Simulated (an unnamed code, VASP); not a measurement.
# Cross-check of C (Diamond) between VASP and the unnamed code, part 2 of 2

Wanted: the spread between two codes on one cell, functional and k mesh. The cell is taken from a series of runs on this material, whose earlier steps may have relaxed, scaled, displaced or heated it; both programs get it as it stands.

VASP 6.6.1 and the unnamed code.

So far. Step 3 (unnamed code: single point, LDA, pair 1): The run ends at a pressure of 7.26 GPa. Step 5 (VASP: single point, LDA, pair 2): The run ends at a pressure of 15.17 GPa.

### 6. The unnamed code: single point, LDA, pair 2

Level of this step: the unnamed code beside VASP: Kohn-Sham DFT, plane waves, LDA (unnamed code).

The same cell, functional (in two slightly different forms) and mesh now go to the unnamed code, which takes its cutoff from its data sets.

The cell is taken from a series of runs on this material, whose earlier steps may have relaxed, scaled, displaced or heated it; both programs get it as it stands.

input.yaml

```yaml
crystal:
  lattice:
    - [0.0, 1.7480305248, 1.7480305248]
    - [1.7480305248, 0.0, 1.7480305248]
    - [1.7480305248, 1.7480305248, 0.0]
  atoms:
    - { symbol: C, position: [0.0, 0.0, 0.0] }
    - { symbol: C, position: [0.25, 0.25, 0.25] }
kpoints:
  mp_grid: { grid: [12, 12, 12] }
hamiltonian:
  xc: lda
scf:
  occupations: { method: fixed }
  lower_state_search: "off"
output:
  forces: true
  stress: true
  eigenvalues: true
```

Launch:

```bash
$ dft run input.yaml --threads 8 --pin off --max-ram 16384MiB --backend cpu --events-out ev --progress --plain --runs-dir out
```

Numbers of over 12 decimals in the logs are rounded to 6 here.

Output:

```text
[...]
Crystal: 2 atoms, lattice volume = 10.683 Å³
Basis set: ecut = 420 eV, 181 PW (Γ)
Bands: 8, of which v1, the nominal top of the filled ones, is band 4 counted from 1 (3 counted from 0)
Symmetry: 48 space group operations
[...]
k-points: 72 of 1728
[...]
Free energy (F): -485.969978 eV
[...]
Internal energy: -485.969978 eV  (E = F + TS)
E sigma→0 (E₀):  -485.969978 eV
Fermi energy:    14.167398 eV
[...]
--- Stress (GPa, compression-positive) ---
       15.031333       0.000000      -0.000000
        0.000000      15.031333      -0.000000
        0.000000       0.000000      15.031333
  P = ⅓ Tr σ = 15.0313 GPa (150.313 kbar)
--- Band table (eV; the first three rows and the last of 72) ---
[...]
[key lines of the parts left out:]
SCF converged after 6 iterations
```

Elapsed: 0.23 s, on 8 threads of Arm Neoverse V2, shared host; peak memory 0.22 GiB.

The run ends at a pressure of 15.03 GPa.

### 7. Comparison

Compared:

```csv
quantity,unnamed code,VASP,difference
pressure (GPa),15.03,15.17,-0.14
gap on the k mesh (eV),4.277,4.281,-0.003
```

A gap on the mesh is an upper bound, since the band edges may lie between its points.

### 8. VASP: single point, LDA, pair 3

With cell and atoms fixed, the geometry can't cause a difference; cores, projectors, grids and the points listed under the comparison can. The cell compared in this pair holds 11.18 Å³, against 10.68 Å³ for the pair before.

INCAR

```
SYSTEM = C
PREC = Accurate
ENCUT = 600
EDIFF = 1E-06
NELM = 120
ISMEAR = 0
SIGMA = 0.01
LREAL = .FALSE.
ALGO = Normal
GGA = PW92
NBANDS = 10
LORBIT = 11
LWAVE = .FALSE.
LCHARG = .FALSE.
ISIF = 2
LASPH = .TRUE.
GGA_COMPAT = .FALSE.
EFERMI = MIDGAP
```

POSCAR

```
C
1.0
    0.0000000000      1.7746543645      1.7746543645
    1.7746543645      0.0000000000      1.7746543645
    1.7746543645      1.7746543645      0.0000000000
C
2
Direct
    0.0000000000      0.0000000000      0.0000000000
    0.2500000000      0.2500000000      0.2500000000
```

KPOINTS

```
Automatic mesh
0
Gamma
12 12 12
0 0 0
```

Potentials, in the order of the species: C (LDA family, release 64).

Launch:

```bash
$ mpirun -np 1 vasp_std
```

Output:

```text
[... set-up lines as in an earlier step ...]
 entering main loop
       N       E                     dE             d eps       ncg     rms          rms(c)
DAV:   1     0.800885419354E+00    0.80089E+00   -0.53103E+03  1474   0.875E+02
DAV:   2    -0.206280276023E+02   -0.21429E+02   -0.20808E+02  1938   0.135E+02
DAV:   3    -0.211097586621E+02   -0.48173E+00   -0.48034E+00  1696   0.167E+01
DAV:   4    -0.211109195232E+02   -0.11609E-02   -0.11608E-02  1652   0.953E-01
[...]
DAV:   9    -0.202760375985E+02    0.11785E-04   -0.33273E-05  1590   0.493E-02    0.192E-02
DAV:  10    -0.202760390123E+02   -0.14138E-05   -0.18033E-06  1562   0.122E-02    0.452E-03
DAV:  11    -0.202760389437E+02    0.68579E-07   -0.58069E-08   790   0.203E-03
   1 F= -.20276039E+02 E0= -.20276039E+02  d E =0.000000E+00
```

Hardware: 1 MPI rank of Intel Xeon Platinum 8488C (Sapphire Rapids), shared host.

From OUTCAR (step 8):

```text
  Total       -0.4706944     -0.4706944     -0.4706944     -0.0000000     -0.0000000      0.0000000
  in kB      -67.4649539    -67.4649539    -67.4649539     -0.0000000     -0.0000000      0.0000000
  external PRESSURE =     -67.4649539 kB  Pullay stress =       0.0000000 kB

 POSITION                                       TOTAL-FORCE (eV/Angst)
 -----------------------------------------------------------------------------------
      0.00000      0.00000      0.00000        -0.000000     -0.000000     -0.000000
      0.88733      0.88733      0.88733         0.000000      0.000000      0.000000
 -----------------------------------------------------------------------------------
    total drift:                                0.000000      0.000000      0.000000

  FREE ENERGIE OF THE ION-ELECTRON SYSTEM (eV)
  ---------------------------------------------------
  free  energy   TOTEN  =       -20.2760389437 eV

  energy  without entropy=      -20.2760389437  energy(sigma->0) =      -20.27603894

[... 1 part as in an earlier step ...]

[... 2 further parts left out ...]
[key lines of the parts left out:]
E-fermi :  12.0126
```

The run ends at a pressure of -6.75 GPa.

### 9. The unnamed code: single point, LDA, pair 3

The same cell, functional (in two slightly different forms) and mesh now go to the unnamed code, which takes its cutoff from its data sets.

The cell is taken from a series of runs on this material, whose earlier steps may have relaxed, scaled, displaced or heated it; both programs get it as it stands.

input.yaml, the sections that differ from step 6:

```yaml
crystal:
  lattice:
    - [0.0, 1.7746543645, 1.7746543645]
    - [1.7746543645, 0.0, 1.7746543645]
    - [1.7746543645, 1.7746543645, 0.0]
  atoms:
    - { symbol: C, position: [0.0, 0.0, 0.0] }
    - { symbol: C, position: [0.25, 0.25, 0.25] }
# kpoints, hamiltonian, scf, output: as in step 6
```

Launch:

```bash
$ dft run input.yaml --threads 8 --pin off --max-ram 16384MiB --backend cpu --events-out ev --progress --plain --runs-dir out
```

Output:

```text
[...]
Crystal: 2 atoms, lattice volume = 11.178 Å³
Basis set: ecut = 420 eV, 229 PW (Γ)
Bands: 8, of which v1, the nominal top of the filled ones, is band 4 counted from 1 (3 counted from 0)
Symmetry: 48 space group operations
[...]
k-points: 72 of 1728
[...]
Free energy (F): -485.981677 eV
[...]
Internal energy: -485.981677 eV  (E = F + TS)
E sigma→0 (E₀):  -485.981677 eV
Fermi energy:    13.326883 eV
[...]
--- Stress (GPa, compression-positive) ---
       -6.780832       0.000000       0.000000
       -0.000000      -6.780832      -0.000000
        0.000000       0.000000      -6.780832
  P = ⅓ Tr σ = -6.7808 GPa (-67.808 kbar)
--- Band table (eV; the first three rows and the last of 72) ---
[...]
[key lines of the parts left out:]
SCF converged after 6 iterations
```

It took 0.75 s on 8 threads of Arm Neoverse V2, shared host; peak memory 0.23 GiB.

The run ends at a pressure of -6.78 GPa.

### 10. Side by side

Both answers:

| quantity | unnamed code | VASP | difference |
| --- | --- | --- | --- |
| pressure (GPa) | -6.78 | -6.75 | -0.03 |
| gap on the k mesh (eV) | 4.164 | 4.166 | -0.001 |

A gap on the mesh is an upper bound, since the band edges may lie between its points.

### 11. Results

| Quantity | Value |
| --- | --- |
| difference in gap on the k mesh (single point, LDA, pair 1) | -0.0045 eV |
| difference in gap on the k mesh (single point, LDA, pair 2) | -0.0035 eV |
| difference in gap on the k mesh (single point, LDA, pair 3) | -0.0015 eV |

The difference in gap on the k mesh is -0.0045 eV (single point, LDA, pair 1), within the 0.08 eV picked in this series as the mark of a large difference. 1 further pair of this series is not shown here. Such differences can come from data sets, numerical settings and the points named under the comparisons, not from the functional's error against experiment.

[Lines on the potential files, build, host, timing and source positions are cut from VASP's logs without a mark.]

[Logs are printed without paths, hosts, clocks, repeated set-up lines and the standing remarks that a program may print on its own settings, such as how far it seeks lower states.]

[Hosts, paths, dates, database ids (printed as entryN), source tags and the programs' standing remarks are cut or masked in the printed files.]

[VASP runs that did not converge can be left out without a line of their own.]
